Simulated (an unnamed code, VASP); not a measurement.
**Cross-check of BP between VASP and the unnamed code**

Aim: how closely do two programs agree when they are given the same cell, functional and k mesh? Of the first pair: The structure shown is the end of the unnamed-code relaxation below.

Main program and level: unnamed code; plane waves, with VASP 6.6.1 beside it; PBE.

### Step 1. The structure

Symmetry: Imm2, No. 44, orthorhombic system. Conventional cell: a = 3.184 Å, b = 3.217 Å, c = 4.558 Å, α = 90.00°, β = 90.00°, γ = 90.00°. Nearest to B lie 4 P at 1.96 to 1.97 Å. Nearest to P lie 4 B at 1.96 to 1.97 Å. Farther neighbours are not listed.

### Step 2. The unnamed code: relaxation, PBE

The unnamed code runs on its PAW soft_1 files.

This run makes the geometry at which the two programs are then compared.

Contents of input.yaml:

```yaml
crystal:
  lattice:
    - [-0.0113705273, 2.2627349398, 2.2741054671]
    - [2.2627349398, -0.0113705273, 2.2741054671]
    - [2.2513644124, 2.2513644124, 0.0]
  atoms:
    - { symbol: B, position: [0.0, 0.0, 0.0] }
    - { symbol: P, position: [0.75, 0.75, 0.75] }
  conventional_axes: [[0, 0, 1], [1, -1, 0], [1, 1, -1]]
kpoints:
  mp_grid: { grid: [12, 12, 12] }
hamiltonian:
  xc: pbe
  pseudopotentials: { kind: paw, paw: { folder: soft_1 } }
scf:
  occupations: { method: gaussian, width: 0.02 }
output:
  forces: true
  stress: true
  eigenvalues: true
relax:
  adjacent_minimum: "off"
  f_tol: 0.001
  max_steps: 60
  cell: { stress_tol: 0.01, fix: [a, angles] }
```

Run with:

```bash
dft run input.yaml --threads 4 --pin off --max-ram 10240MiB --backend cpu --events-out ev --progress --plain --runs-dir out
```

Numbers of over 12 decimals in the logs are rounded to 6 here.

Log:

```text
Engine: dft, aarch64-unknown-linux-gnu
Pseudopotentials: kind: paw
Pseudopotential: B, paw, valence charge 3, recommended cutoff 420 eV (normal), soft_1/B.paw
Pseudopotential: P, paw, valence charge 5, recommended cutoff 420 eV (normal), soft_1/P.paw
Functional definition: PBE
  parameter kappa = 0.804
  parameter beta = 0.066725
  exchange = pbe_x(kappa = kappa, mu = beta*pi^2/3)
  correlation = pbe_c(beta = beta)
Crystal: 2 atoms, lattice volume = 23.286 Å³
Basis set: ecut = 420 eV, 459 PW (Γ), exchange–correlation on 48×48×48 points (8 copies of the dense FFT grid, shifted against one another)
Bands: 8, of which v1, the nominal top of the filled ones, is band 4 counted from 1 (3 counted from 0)
Symmetry: 4 space group operations
Space group: Imm2 (ITA 44), of the structure as read, at distance tolerance 2.9e-5 Å
k-points: 280 of 1728 (time reversal used)
Non-local potential: B, projectors of the file, l = 0: 2, l = 1: 2, l = 2: 1
Non-local potential: P, projectors of the file, l = 0: 2, l = 1: 2, l = 2: 1
PAW form: soft (Blöchl's): semilocal exchange-correlation on the pseudo side does not see the compensation charge
PAW one-centre angular grid: B, 110 points (default); XC on 64 Gauss nodes
PAW one-centre angular grid: P, 110 points (default); XC on 64 Gauss nodes
Initial density: superposition of atomic densities (chi_scale 0.1, normalization cell, long waves kept (reshape's long-wave potential 0.00 eV rms))
Initial wavefunctions: pseudopotential atomic-orbital guess
Functional: x = pbe(κ = 0.804, μ = 0.219515), c = pbe(β = 0.066725)
SCF iter   1: F=—  HF=-913.161209 eV  |F-HF|=—  |Δ(HF+E_count)|=         —  Δρ=9.19e-2  dr2=2.21e0  ethr=3.10e-3  ⟨swp⟩=6.3  Hψ=21487  notcnv=0
preconditioner: auto → none  [insulator: Δε(μ)=1.896 eV  Ē_g=12.956 eV  σ=0.020 eV  W_gap=1.00  n_scr=0 (ndim 8)  ℏωp=21.8 eV  f_vac=0.000  D(μ)=0.00/eV (n_scr^D=0)  ε∞_Penn≈3.8]
SCF iter   2: F=—  HF=-912.486576 eV  |F-HF|=—  |Δ(HF+E_count)|=   6.75e-1  Δρ=3.04e-2  dr2=1.62e-1  ethr=3.10e-3  ⟨swp⟩=3.0  Hψ=6934  notcnv=0
SCF iter   3: F=—  HF=-912.448489 eV  |F-HF|=—  |Δ(HF+E_count)|=   3.81e-2  Δρ=1.22e-2  dr2=2.20e-2  ethr=2.02e-3  ⟨swp⟩=3.0  Hψ=4435  notcnv=0
SCF iter   4: F=—  HF=-912.445143 eV  |F-HF|=—  |Δ(HF+E_count)|=   3.35e-3  Δρ=1.43e-3  dr2=2.30e-4  ethr=2.75e-4  ⟨swp⟩=2.5  Hψ=3860  notcnv=0
SCF iter   5: F=—  HF=-912.445222 eV  |F-HF|=—  |Δ(HF+E_count)|=   7.92e-5  Δρ=1.34e-4  dr2=2.30e-6  ethr=2.87e-6  ⟨swp⟩=2.5  Hψ=3722  notcnv=0
SCF iter   6: F=—  HF=-912.445223 eV  |F-HF|=—  |Δ(HF+E_count)|=   7.29e-7  Δρ=1.42e-5  dr2=6.57e-8  ethr=1.25e-9  ⟨swp⟩=7.3  Hψ=13695  notcnv=0
SCF iter   7: F=-912.445223 eV  HF=-912.445223 eV  |F-HF|=7.29e-11  |Δ(HF+E_count)|=   1.11e-8  Δρ=1.56e-6  dr2=5.80e-10  ethr=8.21e-10  ⟨swp⟩=2.3  Hψ=7939  notcnv=0
SCF 1 converged in 7 iterations: F = -912.445223 eV  dr2 = 5.80e-10
  greatest PAW one-centre occupation: 0.766 electrons in one spin orbital (limit 2), on the P atom at site 1 (counted from 0), in its partial waves of l = 0
relax step   1: F+E_penalty+E_count = -912.44522274 eV  Δ(F+E_penalty+E_count) = +0.000e0 eV  max|allowed force component| = 7.521e-2 eV/Å  Δτ_max = 0.0000 Å  P = +1.685 GPa  Ω = 23.286 Å³  fix = [a, alpha, beta, gamma]  reactions: a +4.246 GPa  (7 SCF iters, dr2 threshold 1.00e-7 eV, accepted)
[...]
relax step   2: F+E_penalty+E_count = -912.44543013 eV  Δ(F+E_penalty+E_count) = -2.074e-4 eV  max|allowed force component| = 3.734e-2 eV/Å  Δτ_max = 0.0010 Å  P = +1.372 GPa  Ω = 23.329 Å³  energy of the carried Pulay correction = -1.955e-5 eV  fix = [a, alpha, beta, gamma]  reactions: a +3.996 GPa  (4 SCF iters, dr2 threshold 2.00e-7 eV, accepted)
[...]
relax step   3: F+E_penalty+E_count = -912.44546024 eV  Δ(F+E_penalty+E_count) = -3.011e-5 eV  max|allowed force component| = 2.609e-4 eV/Å  Δτ_max = 0.0011 Å  P = +1.250 GPa  Ω = 23.345 Å³  energy of the carried Pulay correction = -2.715e-5 eV  fix = [a, alpha, beta, gamma]  reactions: a +3.862 GPa  (3 SCF iters, dr2 threshold 8.72e-8 eV, accepted)
[...]
relax step   4: F+E_penalty+E_count = -912.44546551 eV  Δ(F+E_penalty+E_count) = -5.263e-6 eV  max|allowed force component| = 5.030e-5 eV/Å  Δτ_max = 0.0001 Å  P = +1.287 GPa  Ω = 23.340 Å³  energy of the carried Pulay correction = -2.470e-5 eV  fix = [a, alpha, beta, gamma]  reactions: a +3.862 GPa  (3 SCF iters, dr2 threshold 3.47e-8 eV, accepted)
[...]
relax step   5: F+E_penalty+E_count = -912.44548938 eV  Δ(F+E_penalty+E_count) = -2.388e-5 eV  max|allowed force component| = 5.554e-5 eV/Å  Δτ_max = 0.0000 Å  P = +1.289 GPa  Ω = 23.340 Å³  fix = [a, alpha, beta, gamma]  reactions: a +3.864 GPa  stress off target by 3.09e-3 GPa on what of the cell is left free  SCF on the basis re-selected at this cell (its energy is not comparable with the rows above)  (5 SCF iters)
basis re-selected at this cell: Δ(F+E_penalty+E_count) = -2.388e-5 eV, ΔP = +0.002 GPa vs the last step (what re-selecting the basis moved, of the pressure what is left beyond the Pulay correction that the steps carried, after the strain that the cell walked since its last selection, with what the two solves' SCF thresholds leave and, on support functions, any second-order correction that the steps lacked; it is no m [...]
SCF converged after 5 iterations
Free energy (F): -912.445489 eV
Harris-Foulkes:  -912.445489 eV  (|F-HF|=3.41e-13)
Internal energy: -912.445489 eV  (E = F + TS)
E sigma→0 (E₀):  -912.445489 eV
Fermi energy:    9.895623 eV
--- Per-component energies (eV) ---
  E_band       = 22.099598
  E_kinetic    = 120.706597
  E_local      = -61.484177  (includes V_loc(G=0)·N_el)
  E_nonlocal   = 39.890079
  E_hartree    = 17.141321
  E_xc         = -106.843302
  E_vxc        = -101.112042  (∫ρ·V_xc dr)
  E_paw        = -636.268623  (= ΣΔE_a)
  E_vpaw       = -10.183506  (= ΣTr[D̂ρ^β])
  E_aug_tail   = 0.000006  (compensation charges beyond the density's cutoff)
  E_ewald      = -285.587390
  E_smearing   = -0.000000  (= −TS)
  E_closure    = 0.000000  (closes the sum)
  Σ components = -912.445489   (vs F -912.445489, Δ=0.00e0)
--- Forces (eV/Å), atoms counted from 1 ---
  atom   1  B     -0.00000000    -0.00000000    -0.00005550
  atom   2  P      0.00000000     0.00000000     0.00005557
  max |Σ_I F_I| component: 6.37e-8 eV/Å
--- Stress (GPa, compression-positive) ---
        1.931907       1.931825      -0.000000
        1.931825       1.931907      -0.000000
       -0.000000      -0.000000       0.003092
  P = ⅓ Tr σ = 1.2890 GPa (12.890 kbar)
--- Band table (eV; the first three rows and the last of 280) ---
  k-point 0: bands = ["-6.2079", "9.2096", "9.2361", "9.3263", "12.5659", "12.6851", "12.7356", "16.6464"]
  k-point 1: bands = ["-6.0816", "8.3386", "9.0215", "9.0302", "12.8683", "12.9929", "13.0374", "17.0244"]
  k-point 2: bands = ["-5.7056", "6.4703", "8.5625", "8.5718", "13.2493", "13.4946", "13.6046", "17.9449"]
  k-point 279: bands = ["-1.3949", "0.6291", "5.1050", "5.2759", "10.6122", "11.0165", "21.3127", "21.3899"]
--- Relaxed structure (4 steps of the walk, 4 accepted, 1 SCFs on fresh bases) ---
  F+E_penalty+E_count = -912.44548938 eV   max|allowed force component| = 5.554e-5 eV/Å   (the final SCF, on the basis selected at the relaxed cell)
  cell:  # Å, volume = 23.3399 Å³
    - [-0.011573, 2.262937, 2.278949]
    - [2.262937, -0.011573, 2.278949]
    - [2.2513644124, 2.2513644124, -4.949998079428608e-11]
  atoms:
    - { symbol: B, position: [0.000432622, 0.000432622, -0.000432622] }
    - { symbol: P, position: [0.749567, 0.749567, 0.750433] }
```

Wall time 7.7 s (4 threads of Arm Neoverse V2, shared host); peak memory 0.38 GiB.

### Step 3. VASP: single point, PBE, cell relaxed in part, pair 1

The same cell, functional, mesh and smearing now go to VASP, with its own data sets.

Lines of VASP's logs that name or quote its potential files are left out.

Contents of INCAR:

```
SYSTEM = BP
PREC = Accurate
ENCUT = 500
EDIFF = 1E-06
NELM = 120
ISMEAR = 0
SIGMA = 0.02
LREAL = .FALSE.
ALGO = Normal
GGA = PE
NBANDS = 10
LORBIT = 11
LWAVE = .FALSE.
LCHARG = .FALSE.
ISIF = 2
LASPH = .TRUE.
GGA_COMPAT = .FALSE.
EFERMI = MIDGAP
KPAR = 2
```

Contents of POSCAR:

```
BP
1.0
   -0.0115730656      2.2629374781      2.2789493384
    2.2629374781     -0.0115730656      2.2789493384
    2.2513644124      2.2513644124      0.0000000000
B P
1 1
Direct
    0.0004326222      0.0004326222      0.9995673778
    0.7495673778      0.7495673778      0.7504326222
```

Contents of KPOINTS:

```
Automatic mesh
0
Gamma
12 12 12
0 0 0
```

PAW data sets: B and P (PBE family, release 64).

Run with:

```bash
mpirun -np 2 vasp_std
```

Log:

```text
[banner, memory and clock lines left out]
running    2 mpi-ranks, on    1 nodes
 distrk:  each k-point on    1 cores,    2 groups
 distr:  one band on    1 cores,    1 groups

 POSCAR found type information on POSCAR B P
 POSCAR found :  2 types and       2 ions
 LDA part: xc-table for (Slater+PW92), standard interpolation
 POSCAR, INCAR and KPOINTS ok, starting setup
 FFT: planning ... GRIDC
 FFT: planning ... GRID_SOFT
 FFT: planning ... GRID
 WAVECAR not read
 entering main loop
       N       E                     dE             d eps       ncg     rms          rms(c)
DAV:   1     0.888488126554E+01    0.88849E+01   -0.39222E+03  5632   0.699E+02
DAV:   2    -0.130866889325E+02   -0.21972E+02   -0.20931E+02  7820   0.110E+02
DAV:   3    -0.136356053473E+02   -0.54892E+00   -0.54777E+00  6936   0.160E+01
DAV:   4    -0.136378110471E+02   -0.22057E-02   -0.22054E-02  6864   0.113E+00
DAV:   5    -0.136378209766E+02   -0.99295E-05   -0.99294E-05  6684   0.723E-02    0.722E+00
DAV:   6    -0.130265009733E+02    0.61132E+00   -0.14518E+00  6266   0.561E+00    0.391E+00
DAV:   7    -0.129355738908E+02    0.90927E-01   -0.24182E-01  7262   0.262E+00    0.132E+00
DAV:   8    -0.129276573828E+02    0.79165E-02   -0.28422E-02  6456   0.999E-01    0.206E-01
DAV:   9    -0.129279696917E+02   -0.31231E-03   -0.65807E-04  6400   0.187E-01    0.122E-01
DAV:  10    -0.129281669768E+02   -0.19729E-03   -0.28575E-04  6576   0.111E-01    0.293E-02
DAV:  11    -0.129281762075E+02   -0.92307E-05   -0.99784E-06  7188   0.226E-02    0.312E-02
DAV:  12    -0.129281772121E+02   -0.10046E-05   -0.38303E-06  6264   0.107E-02    0.792E-03
DAV:  13    -0.129281771608E+02    0.51324E-07   -0.81293E-08  3072   0.213E-03
   1 F= -.12928177E+02 E0= -.12928177E+02  d E =0.000000E+00
```

From OUTCAR (step 3):

```text
ion  position               nearest neighbor table
   1  0.000  0.000  1.000-   2 1.96   2 1.96   2 1.97   2 1.97
   2  0.750  0.750  0.750-   1 1.96   1 1.96   1 1.97   1 1.97

  LATTYP: Found a body centered orthorhombic cell.
 ALAT       =     3.1839100859
 B/A-ratio  =     1.0102809351
 C/A-ratio  =     1.4315412665

 Subroutine GETGRP returns: Found  4 space group operations
 (whereof  4 operations were pure point group operations)

The static configuration has the point symmetry C_2v.

 Found    280 irreducible k-points:

   k-points           NKPTS =    280   k-points in BZ     NKDIM =    280   number of bands    NBANDS=     10

   dimension x,y,z NGX =    24 NGY =   24 NGZ =   24
   dimension x,y,z NGXF=    48 NGYF=   48 NGZF=   48

   ENCUT  =  500.0 eV  36.75 Ry    6.06 a.u.   5.86  5.86  5.81*2*pi/ulx,y,z

   NELECT =       8.0000    total number of electrons

 k-points in reciprocal lattice and weights: Automatic mesh
   0.00000000  0.00000000  0.00000000       0.001
   0.08333333  0.00000000  0.00000000       0.002
   0.16666667  0.00000000  0.00000000       0.002
   0.25000000  0.00000000  0.00000000       0.002
   0.33333333  0.00000000  0.00000000       0.002
   0.41666667  0.00000000  0.00000000       0.002
   0.50000000  0.00000000  0.00000000       0.001
   0.08333333  0.08333333  0.00000000       0.001
   0.16666667  0.08333333  0.00000000       0.002
[...]
0.25000000  0.25000000  0.50000000       0.001
  -0.25000000  0.25000000  0.50000000       0.001

 average (electrostatic) potential at core
       1 -24.7780       2 -81.2686

 E-fermi :   8.0814

 k-point     1 :       0.0000    0.0000    0.0000
  band No.  band energies     occupation
      1      -8.0248      2.00000
      2       7.3969      2.00000
      3       7.4230      2.00000
      4       7.5141      2.00000
      5      10.7498      0.00000
      6      10.8691      0.00000
      7      10.9191      0.00000
      8      14.8384      0.00000
      9      18.9661      0.00000
    ...

 k-point     2 :       0.0833    0.0000    0.0000
  band No.  band energies     occupation
      1      -7.9005      2.00000
      2       6.4398      2.00000
      3       7.1955      2.00000
      4       7.3046      2.00000
      5      11.0786      0.00000
      6      11.2102      0.00000
      7      11.2249      0.00000
      8      15.1928      0.00000
      9      18.9657      0.00000
    ...

 k-point     3 :       0.1667    0.0000    0.0000
  band No.  band energies     occupation
      1      -7.5309      2.00000
      2       4.5581      2.00000
      3       6.7492      2.00000
      4       6.8609      2.00000
      5      11.4719      0.00000
      6      11.7483      0.00000
      7      11.8143      0.00000
      8      16.1023      0.00000
      9      18.3200      0.00000
    ...

  Total        0.2508339      0.2508339     -0.0306207      0.2820303     -0.0000000     -0.0000000
  in kB       17.2186233     17.2186233     -2.1019711     19.3601139     -0.0000000     -0.0000000
  external PRESSURE =      10.7784252 kB  Pullay stress =       0.0000000 kB

  energy-cutoff  :      500.00
  volume of cell :       23.34
      direct lattice vectors                 reciprocal lattice vectors
    -0.011573066  2.262937478  2.278949338    -0.219827515  0.219827515  0.219399348
     2.262937478 -0.011573066  2.278949338     0.219827515 -0.219827515  0.219399348
     2.251364412  2.251364412  0.000000000     0.222087547  0.222087547 -0.219399348

 POSITION                                       TOTAL-FORCE (eV/Angst)
 -----------------------------------------------------------------------------------
      2.25136      2.25136      0.00197        -0.000000     -0.000000     -0.000563
      3.37705      3.37705      3.41645         0.000000      0.000000      0.000563
 -----------------------------------------------------------------------------------
    total drift:                                0.000000      0.000000      0.000003

  FREE ENERGIE OF THE ION-ELECTRON SYSTEM (eV)
  ---------------------------------------------------
  free  energy   TOTEN  =       -12.9281771608 eV

  energy  without entropy=      -12.9281771608  energy(sigma->0) =      -12.92817716

 total charge
# of ion       s       p       d       tot
------------------------------------------
    1        0.668   1.275   0.000   1.943
    2        0.992   1.577   0.000   2.570
--------------------------------------------------
tot          1.660   2.853   0.000   4.513

[... 3 further parts left out ...]
```

The run ends at a pressure of 1.08 GPa, with forces up to 5.6e-4 eV/Å.

### Step 4. Side by side

Known differences besides the potentials themselves: the cutoff is 420 eV in the unnamed code and 500 eV in VASP; the unnamed code's pressure holds a Pulay correction, VASP's none. Total energies have different zeros and are not compared.

Both answers:

```csv
quantity,unnamed code,VASP,difference
pressure (GPa),1.29,1.08,+0.21
gap on the k mesh (eV),1.139,1.135,+0.005
```

A gap on the mesh is an upper bound, since the band edges may lie between its points.

### Step 5. The unnamed code: relaxation, PBE

This run makes the geometry at which the two programs are then compared. The cell compared in this pair holds 23.16 Å³, against 23.34 Å³ for the pair before.

The structure compared here is the end of the unnamed-code relaxation.

input.yaml, the sections that differ from step 2:

```yaml
crystal:
  lattice:
    - [-0.0229435929, 2.2515669507, 2.2789493384]
    - [2.2515669507, -0.0229435929, 2.2789493384]
    - [2.2286233577, 2.2286233577, 0.0]
  atoms:
    - { symbol: B, position: [0.0004326222, 0.0004326222, -0.0004326222] }
    - { symbol: P, position: [0.7495673778, 0.7495673778, 0.7504326222] }
  conventional_axes: [[0, 0, 1], [1, -1, 0], [1, 1, -1]]
# kpoints, hamiltonian, scf, output, relax: as in step 2
```

Run with:

```bash
dft run input.yaml --threads 4 --pin off --max-ram 10240MiB --backend cpu --events-out ev --progress --plain --runs-dir out
```

Log:

```text
[...]
Crystal: 2 atoms, lattice volume = 23.104 Å³
Basis set: ecut = 420 eV, 451 PW (Γ), exchange–correlation on 48×48×48 points (8 copies of the dense FFT grid, shifted against one another)
Bands: 8, of which v1, the nominal top of the filled ones, is band 4 counted from 1 (3 counted from 0)
Symmetry: 4 space group operations
[...]
k-points: 280 of 1728 (time reversal used)
[...]
--- Band table (eV; the first three rows and the last of 280) ---
[...]
--- Relaxed structure (4 steps of the walk, 4 accepted, 1 SCFs on fresh bases) ---
[...]
cell:  # Å, volume = 23.1562 Å³
    - [-0.023110, 2.251734, 2.283750]
    - [2.251734, -0.023110, 2.283750]
    - [2.2286233577, 2.2286233577, -4.889571800863751e-11]
  atoms:
    - { symbol: B, position: [0.000888152, 0.000888152, -0.000888152] }
    - { symbol: P, position: [0.749112, 0.749112, 0.750888] }
[key lines of the parts left out:]
SCF converged after 5 iterations
Free energy (F): -912.436822 eV
Fermi energy:    10.022167 eV
P = ⅓ Tr σ = 2.6489 GPa (26.489 kbar)
```

The job ended after 7.9 s (4 threads of Arm Neoverse V2, shared host; peak memory 0.38 GiB).

### Step 6. VASP: single point, PBE, cell relaxed in part, pair 2

The same cell, functional, mesh and smearing now go to VASP, with its own data sets.

INCAR is that of step 3.

Contents of POSCAR:

```
BP
1.0
   -0.0231103606      2.2517337183      2.2837497509
    2.2517337183     -0.0231103606      2.2837497509
    2.2286233577      2.2286233577      0.0000000000
B P
1 1
Direct
    0.0008881515      0.0008881515      0.9991118485
    0.7491118485      0.7491118485      0.7508881515
```

KPOINTS is that of step 3.

Run with:

```bash
mpirun -np 2 vasp_std
```

Log:

```text
[... set-up lines as in an earlier step ...]
 entering main loop
       N       E                     dE             d eps       ncg     rms          rms(c)
DAV:   1     0.858186216877E+01    0.85819E+01   -0.39599E+03  5600   0.700E+02
DAV:   2    -0.130887625054E+02   -0.21671E+02   -0.20493E+02  7952   0.109E+02
DAV:   3    -0.136442716331E+02   -0.55551E+00   -0.55399E+00  6806   0.159E+01
DAV:   4    -0.136466338440E+02   -0.23622E-02   -0.23619E-02  6864   0.117E+00
[...]
DAV:  11    -0.129196709655E+02   -0.89985E-05   -0.96200E-06  7194   0.224E-02    0.310E-02
DAV:  12    -0.129196720261E+02   -0.10607E-05   -0.35790E-06  6284   0.106E-02    0.710E-03
DAV:  13    -0.129196719864E+02    0.39776E-07   -0.86172E-08  3068   0.217E-03
   1 F= -.12919672E+02 E0= -.12919672E+02  d E =0.000000E+00
```

[end of part 1 of 2]

[Lines on the potential files, build, host, timing and source positions are cut from VASP's logs without a mark.]

[Logs are printed without paths, hosts, clocks, repeated set-up lines and the standing remarks that a program may print on its own settings, such as how far it seeks lower states.]

[Hosts, paths, dates, database ids (printed as entryN), source tags and the programs' standing remarks are cut or masked in the printed files.]

[VASP runs that did not converge can be left out without a line of their own.]
